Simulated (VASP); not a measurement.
# VRu (Pm-3m) in VASP: a series of runs

Runs on VRu. Level: PBEsol. Tasks: single point.

Everything below comes from runs of VASP 6.6.1. Logs are shortened: lines on timing, memory, paths and dates and some standing lists are left out, and cuts for length are marked.

### 1 The cell of the first run

Symmetry: Pm-3m, No. 221, cubic system. Conventional cell: a = 3.000 Å, b = 3.000 Å, c = 3.000 Å, α = 90.00°, β = 90.00°, γ = 90.00°. V (site symmetry m-3m) has 8 Ru at 2.60 Å and 6 V at 3.00 Å within 3.4 Å. Ru (site symmetry m-3m) has 8 V at 2.60 Å and 6 Ru at 3.00 Å within 3.4 Å.

### 2 Single point, PBEsol, collinear spin, ferromagnetic start

INCAR reads:

```
  PREC = Accurate
  ENCUT = 520
  EDIFF = 1E-6
  ISMEAR = 0
  SIGMA = 0.1
  LREAL = False
  LASPH = True
  NELM = 150
  ALGO = Fast
  ISIF = 2
  LWAVE = False
  LCHARG = True
  ISPIN = 2
  MAGMOM = 1.69 0.7
  LORBIT = 11
  NUPDOWN = 2.62
  LMAXMIX = 4
  GGA = PS
  LELF = True
  LVHAR = True
  NBANDS = 24
```

KPOINTS reads:

```
Automatic mesh
0
Gamma
  14 14 14
```

POSCAR reads:

```
VRu
1.0
    3.0000000000      0.0000000000      0.0000000000
    0.0000000000      3.0000000000      0.0000000000
    0.0000000000      0.0000000000      3.0000000000
V Ru
1 1
Direct
    0.5000000000      0.5000000000      0.5000000000
    0.0000000000      0.0000000000      0.0000000000
```

Potentials or basis: VASP PAW PBE potentials, release 64 (V_sv, Ru_pv).

Started as:

```sh
cat potpaw_PBE.64/V_sv/POTCAR potpaw_PBE.64/Ru_pv/POTCAR > POTCAR
mpirun -np 1 vasp_std > vasp.out
```

OUTCAR:

```text
PREC = Accurate
   ENCUT = 520
   EDIFF = 1E-6
   ISMEAR = 0
   LREAL = False
   LASPH = True
   NELM = 150
   ISIF = 2
   ISPIN = 2
   LORBIT = 11
   NUPDOWN = 2.62
   GGA = PS

 ion  position               nearest neighbor table
   1  0.500  0.500  0.500-   2 2.60   2 2.60   2 2.60   2 2.60   2 2.60   2 2.60   2 2.60   2 2.60

   2  0.000  0.000  0.000-   1 2.60   1 2.60   1 2.60   1 2.60   1 2.60   1 2.60   1 2.60   1 2.60

  LATTYP: Found a simple cubic cell.
 ALAT       =     3.0000000000

  Lattice vectors:

 A1 = (   3.0000000000,   0.0000000000,   0.0000000000)
 A2 = (   0.0000000000,   3.0000000000,   0.0000000000)
 A3 = (   0.0000000000,   0.0000000000,   3.0000000000)

Analysis of symmetry for initial positions (statically):
=====================================================================
 Subroutine PRICEL returns:
 Original cell was already a primitive cell.

 Routine SETGRP: Setting up the symmetry group for a
 simple cubic supercell.

 Subroutine GETGRP returns: Found 48 space group operations
 (whereof 48 operations were pure point group operations)
 out of a pool of 48 trial point group operations.

The static configuration has the point symmetry O_h .

Analysis of symmetry for dynamics (positions and initial velocities):
=====================================================================
 Subroutine PRICEL returns:
 Original cell was already a primitive cell.

 Routine SETGRP: Setting up the symmetry group for a
 simple cubic supercell.

 Subroutine GETGRP returns: Found 48 space group operations
 (whereof 48 operations were pure point group operations)
 out of a pool of 48 trial point group operations.

The dynamic configuration has the point symmetry O_h .

Analysis of structural, dynamic, and magnetic symmetry:
=====================================================================
 Subroutine PRICEL returns:
 Original cell was already a primitive cell.

 Routine SETGRP: Setting up the symmetry group for a
 simple cubic supercell.

 Subroutine GETGRP returns: Found 48 space group operations
 (whereof 48 operations were pure point group operations)
 out of a pool of 48 trial point group operations.

The overall configuration has the point symmetry O_h .

 Subroutine INISYM returns: Found 48 space group operations
 (whereof 48 operations are pure point group operations),
 and found     1 'primitive' translations

----------------------------------------------------------------------------------------

                                     Primitive cell

  volume of cell :      27.0000

  direct lattice vectors                    reciprocal lattice vectors
     3.000000000  0.000000000  0.000000000     0.333333333  0.000000000  0.000000000
     0.000000000  3.000000000  0.000000000     0.000000000  0.333333333  0.000000000
     0.000000000  0.000000000  3.000000000     0.000000000  0.000000000  0.333333333

  length of vectors
     3.000000000  3.000000000  3.000000000     0.333333333  0.333333333  0.333333333

  position of ions in fractional coordinates (direct lattice)
     0.500000000  0.500000000  0.500000000
     0.000000000  0.000000000  0.000000000

  ion indices of the primitive-cell ions
   primitive index   ion index
                 1           1
                 2           2

----------------------------------------------------------------------------------------

 KPOINTS: Automatic mesh

Automatic generation of k-mesh.
 Grid dimensions read from file:
 generate k-points for:   14   14   14

 Generating k-lattice:

  Cartesian coordinates                     Fractional coordinates (reciprocal lattice)
     0.023809524  0.000000000  0.000000000     0.071428571  0.000000000  0.000000000
     0.000000000  0.023809524  0.000000000     0.000000000  0.071428571  0.000000000
     0.000000000  0.000000000  0.023809524     0.000000000  0.000000000  0.071428571

  Length of vectors
     0.023809524  0.023809524  0.023809524

  Shift w.r.t. Gamma in fractional coordinates (k-lattice)
     0.000000000  0.000000000  0.000000000

 Subroutine IBZKPT returns following result:
 ===========================================

 Found    120 irreducible k-points:

 Following reciprocal coordinates:
            Coordinates               Weight
  0.000000  0.000000  0.000000      1.000000
  0.071429  0.000000  0.000000      6.000000
  0.142857  0.000000  0.000000      6.000000
  0.214286  0.000000  0.000000      6.000000
  0.285714  0.000000  0.000000      6.000000
  0.357143  0.000000  0.000000      6.000000
[... 16 lines left out ...]
  0.285714  0.214286  0.000000     24.000000
  0.357143  0.214286  0.000000     24.000000
 [... further k-points ...]
   k-points           NKPTS =    120   k-points in BZ     NKDIM =    120   number of bands    NBANDS=     24
   number of dos      NEDOS =    301   number of ions     NIONS =      2
   total plane-waves  NPLWV =  13824
   dimension x,y,z NGX =    24 NGY =   24 NGZ =   24
   dimension x,y,z NGXF=    48 NGYF=   48 NGZF=   48
   ions per type =               1   1
   NGX,Y,Z   is equivalent  to a cutoff of  13.30, 13.30, 13.30 a.u.
   NGXF,Y,Z  is equivalent  to a cutoff of  26.60, 26.60, 26.60 a.u.
 SYSTEM =  unknown system
   PREC   = accura    normal or accurate (medium, high low for compatibility)
   ISTART =      0    job   : 0-new  1-cont  2-samecut
   ICHARG =      2    charge: 1-file 2-atom 10-const
   ISPIN  =      2    spin polarized calculation?
   LNONCOLLINEAR =      F non collinear calculations
   LSORBIT =      F    spin-orbit coupling
   LASPH  =      T    aspherical Exc in radial PAW
   ENCUT  =  520.0 eV  38.22 Ry    6.18 a.u.   5.58  5.58  5.58*2*pi/ulx,y,z
   NELM   =    150;   NELMIN=  2; NELMDL= -5     # of ELM steps
   EDIFF  = 0.1E-05   stopping-criterion for ELM
   LREAL  =      F    real-space projection
   EDIFFG = 0.1E-04   stopping-criterion for IOM
   NSW    =      0    number of steps for IOM
   IBRION =     -1    ionic relax: 0-MD 1-quasi-New 2-CG
   NFREE  =      0    steps in history (QN), initial steepest desc. (CG)
   ISIF   =      2    stress and relaxation
   ISYM   =      2    0-nonsym 1-usesym 2-fastsym
   POTIM  = 0.5000    time-step for ionic-motion
   TEBEG  =    0.0;   TEEND  =   0.0 temperature during run
   PSTRESS=    0.0 pullay stress
   NELECT =      27.0000    total number of electrons
   NUPDOWN=       2.6200    fix difference up-down
   EMIN   =  10.00;   EMAX   =-10.00  energy-range for DOS
   EFERMI =   0.00;   METHOD = LEGACY
   ISMEAR =     0;   SIGMA  =   0.10  broadening in eV -4-tet -1-fermi 0-gaus
   EFERMI_NEDOS =   21; number of points for ismear=-14 and -15
   IALGO  =     68    algorithm
   IMIX   =      4    mixing-type and parameters
     AMIX     =   0.40;   BMIX     =  1.00
     AMIX_MAG =   1.60;   BMIX_MAG =  1.00
  volume/ion in A,a.u.               =      13.50        91.10
  Fermi-wavevector in a.u.,A,eV,Ry     =   1.637099  3.093668 36.464862  2.680092
  Thomas-Fermi vector in A             =   2.728295
   LORBIT       =     11    0 simple, 1 ext, 2 COOP (PROOUT), +10 PAW based schemes
   GGA     = PS    functional components
   LHFCALC =     F    Hartree Fock is set to
   AEXX    =    0.0000 exact exchange contribution
   IVDW    =     0    specifies the selected vdW correction
   LEPSILON=     F    determine dielectric tensor
   LRPA    =     F    only Hartree local field effects (RPA)
 spin polarized calculation
 RMM-DIIS sequential band-by-band and
 Gauss-broadening in eV      SIGMA  =   0.10
  energy-cutoff  :      520.00
  volume of cell :       27.00
 maximum number of plane-waves:       740
 NGX is ok and might be reduce to    24
   NGX = 11   NGY = 11   NGZ = 11

 number of electron      26.9999989 magnetization       2.6199927

 Free energy of the ion-electron system (eV)
  ---------------------------------------------------
  ext. energy  EPLUGINS =         0.00000000
  ---------------------------------------------------
  free energy    TOTEN  =       -19.12279298 eV

  energy without entropy =      -19.10688033  energy(sigma->0) =      -19.11483666

 E-fermi :  10.4413     XC(G=0): -13.6330

 val. band max:       12.1644311232   @ k =   0.5000   0.3571   0.2857
 cond. band min:      10.4532425787   @ k =   0.2143   0.1429   0.1429
 fundamental gap:     -1.7111885445
 Fermi energy:        12.1706459463

 spin component 1

 k-point     1 :       0.0000    0.0000    0.0000
  band No.  band energies     occupation
      1     -52.9458      1.00000
      2     -31.2930      1.00000
      3     -31.2930      1.00000
      4     -31.2930      1.00000
      5     -26.8128      1.00000
      6     -26.8128      1.00000
[... 16 lines left out ...]
     23      29.6840      0.00000
     24      29.6840      0.00000

 k-point     2 :       0.0714    0.0000    0.0000
  band No.  band energies     occupation
      1     -52.9451      1.00000
      2     -31.3014      1.00000
      3     -31.2911      1.00000
      4     -31.2911      1.00000
      5     -26.8231      1.00000
      6     -26.8138      1.00000
[... 16 lines left out ...]
     23      28.9821      0.00000
     24      29.8321      0.00000

 k-point     3 :       0.1429    0.0000    0.0000
  band No.  band energies     occupation
      1     -52.9432      1.00000
      2     -31.3249      1.00000
      3     -31.2858      1.00000
      4     -31.2858      1.00000
      5     -26.8519      1.00000
      6     -26.8167      1.00000
[... 16 lines left out ...]
     23      28.3889      0.00000
     24      30.2401      0.00000
[... 514 lines left out ...]
 k-point    23 :       0.2857    0.2143    0.0000
  band No.  band energies     occupation
      1     -52.9312      1.00000
      2     -31.4025      1.00000
      3     -31.3474      1.00000
      4     -31.2595      1.00000
      5     -26.9319      1.00000
      6     -26.8688      1.00000
[... 16 lines left out ...]
     23      26.7876      0.00000
     24      28.5098      0.00000

 k-point    24 :       0.3571    0.2143    0.0000
  band No.  band energies     occupation
      1     -52.9282      1.00000
      2     -31.4382      1.00000
      3     -31.3484      1.00000
      4     -31.2533      1.00000
      5     -26.9575      1.00000
      6     -26.8713      1.00000
[... 16 lines left out ...]
     23      26.7024      0.00000
     24      27.7213      0.00000

 [... further k-points ...]

 spin component 2

 k-point     1 :       0.0000    0.0000    0.0000
  band No.  band energies     occupation
      1     -51.4086      1.00000
      2     -30.8047      1.00000
      3     -30.8047      1.00000
      4     -30.8047      1.00000
      5     -25.2927      1.00000
      6     -25.2927      1.00000
[... 16 lines left out ...]
     23      30.2713      0.00000
     24      30.2713      0.00000

 k-point     2 :       0.0714    0.0000    0.0000
  band No.  band energies     occupation
      1     -51.4079      1.00000
      2     -30.8133      1.00000
      3     -30.8030      1.00000
      4     -30.8030      1.00000
      5     -25.3031      1.00000
      6     -25.2934      1.00000
[... 16 lines left out ...]
     23      29.8839      0.00000
     24      30.4218      0.00000

 k-point     3 :       0.1429    0.0000    0.0000
  band No.  band energies     occupation
      1     -51.4059      1.00000
      2     -30.8373      1.00000
      3     -30.7984      1.00000
      4     -30.7984      1.00000
      5     -25.3324      1.00000
      6     -25.2956      1.00000
[... 16 lines left out ...]
     23      29.2060      0.00000
     24      30.8457      0.00000
[... 514 lines left out ...]
 k-point    23 :       0.2857    0.2143    0.0000
  band No.  band energies     occupation
      1     -51.3936      1.00000
      2     -30.9136      1.00000
      3     -30.8617      1.00000
      4     -30.7747      1.00000
      5     -25.4124      1.00000
      6     -25.3520      1.00000
[... 16 lines left out ...]
     23      27.6480      0.00000
     24      29.1440      0.00000

 k-point    24 :       0.3571    0.2143    0.0000
  band No.  band energies     occupation
      1     -51.3905      1.00000
      2     -30.9500      1.00000
      3     -30.8616      1.00000
      4     -30.7692      1.00000
      5     -25.4409      1.00000
      6     -25.3532      1.00000
[... 16 lines left out ...]
     23      27.4713      0.00000
     24      28.3868      0.00000

 [... further k-points ...]

------------------------ aborting loop because EDIFF is reached ----------------------------------------

  FORCE on cell =-STRESS in cart. coord.  units (eV):
  Direction    XX          YY          ZZ          XY          YZ          ZX
  --------------------------------------------------------------------------------------
  -------------------------------------------------------------------------------------
  Total        0.8170182      0.8170182      0.8170182      0.0000000      0.0000000     -0.0000000
  in kB       48.4817766     48.4817766     48.4817766      0.0000000      0.0000000     -0.0000000
  external PRESSURE =      48.4817766 kB  Pullay stress =       0.0000000 kB

 VOLUME and BASIS-vectors are now :
 -----------------------------------------------------------------------------
  energy-cutoff  :      520.00
  volume of cell :       27.00
      direct lattice vectors                 reciprocal lattice vectors
     3.000000000  0.000000000  0.000000000     0.333333333  0.000000000  0.000000000
     0.000000000  3.000000000  0.000000000     0.000000000  0.333333333  0.000000000
     0.000000000  0.000000000  3.000000000     0.000000000  0.000000000  0.333333333

 POSITION                                       TOTAL-FORCE (eV/Angst)
 -----------------------------------------------------------------------------------
      1.50000      1.50000      1.50000         0.000000      0.000000      0.000000
      0.00000      0.00000      0.00000         0.000000      0.000000      0.000000
 -----------------------------------------------------------------------------------
    total drift:                                0.000000      0.000000     -0.000000

  FREE ENERGIE OF THE ION-ELECTRON SYSTEM (eV)
  ---------------------------------------------------
  free  energy   TOTEN  =       -19.1227929824 eV

  energy  without entropy=      -19.1068803324  energy(sigma->0) =      -19.11483666

 total charge

# of ion       s       p       d       tot
------------------------------------------
    1        2.322   6.237   3.085  11.644
    2        0.409   6.254   6.088  12.751
--------------------------------------------------
tot          2.731  12.491   9.174  24.395

 magnetization (x)

# of ion       s       p       d       tot
------------------------------------------
    1        0.024   0.052   1.536   1.612
    2        0.010   0.086   0.584   0.680
--------------------------------------------------
tot          0.034   0.138   2.120   2.292
```

Wall time 73 s (1 thread of AMD EPYC 9R45 (Zen 5), shared host); peak memory 0.21 GiB.

What came out:

```yaml
Free_energy: -19.1228 eV
Pressure: 4.8 GPa
Net_moment: 2.62 μB per cell
Site_moments: V +1.61; Ru +0.68 μB
Valence_electrons_inside_the_program's_atomic_spheres: V 11.64; Ru 12.75
```

Caveat: the cell stands under pressure; the PAW data sets were made with another functional, which shifts forces and pressure a little; the total moment is fixed, so each spin has its own Fermi level.

### 3 Single point, PBEsol, collinear spin, ferromagnetic start

INCAR reads:

```
PREC = Accurate ; ENCUT = 520
EDIFF = 1E-6 ; ISMEAR = 0
SIGMA = 0.1 ; LREAL = F
LASPH = T ; NELM = 150
ALGO = Normal ; ISIF = 2
LWAVE = F ; LCHARG = F
ISPIN = 2 ; MAGMOM = 1.82 0.91
LORBIT = 11 ; NUPDOWN = 3.0
LMAXMIX = 4 ; GGA = PS
NBANDS = 24
```

KPOINTS is that of step 2.

POSCAR is that of step 2.

Potentials or basis: VASP PAW PBE potentials, release 64 (V_sv, Ru_pv).

Started as:

```sh
cat potpaw_PBE.64/V_sv/POTCAR potpaw_PBE.64/Ru_pv/POTCAR > POTCAR
mpirun -np 1 vasp_std > vasp.out
```

It took 63 s on 1 thread of AMD EPYC 9R45 (Zen 5), shared host; peak memory 0.21 GiB.

It converged, with:

```yaml
Free_energy: -18.7754 eV
Pressure: 8.2 GPa
Net_moment: 3.00 μB per cell
Site_moments: V +1.74; Ru +0.88 μB
Valence_electrons_inside_the_program's_atomic_spheres: V 11.66; Ru 12.76
```

Caveat: the cell stands under pressure; the PAW data sets were made with another functional, which shifts forces and pressure a little; the total moment is fixed, so each spin has its own Fermi level.
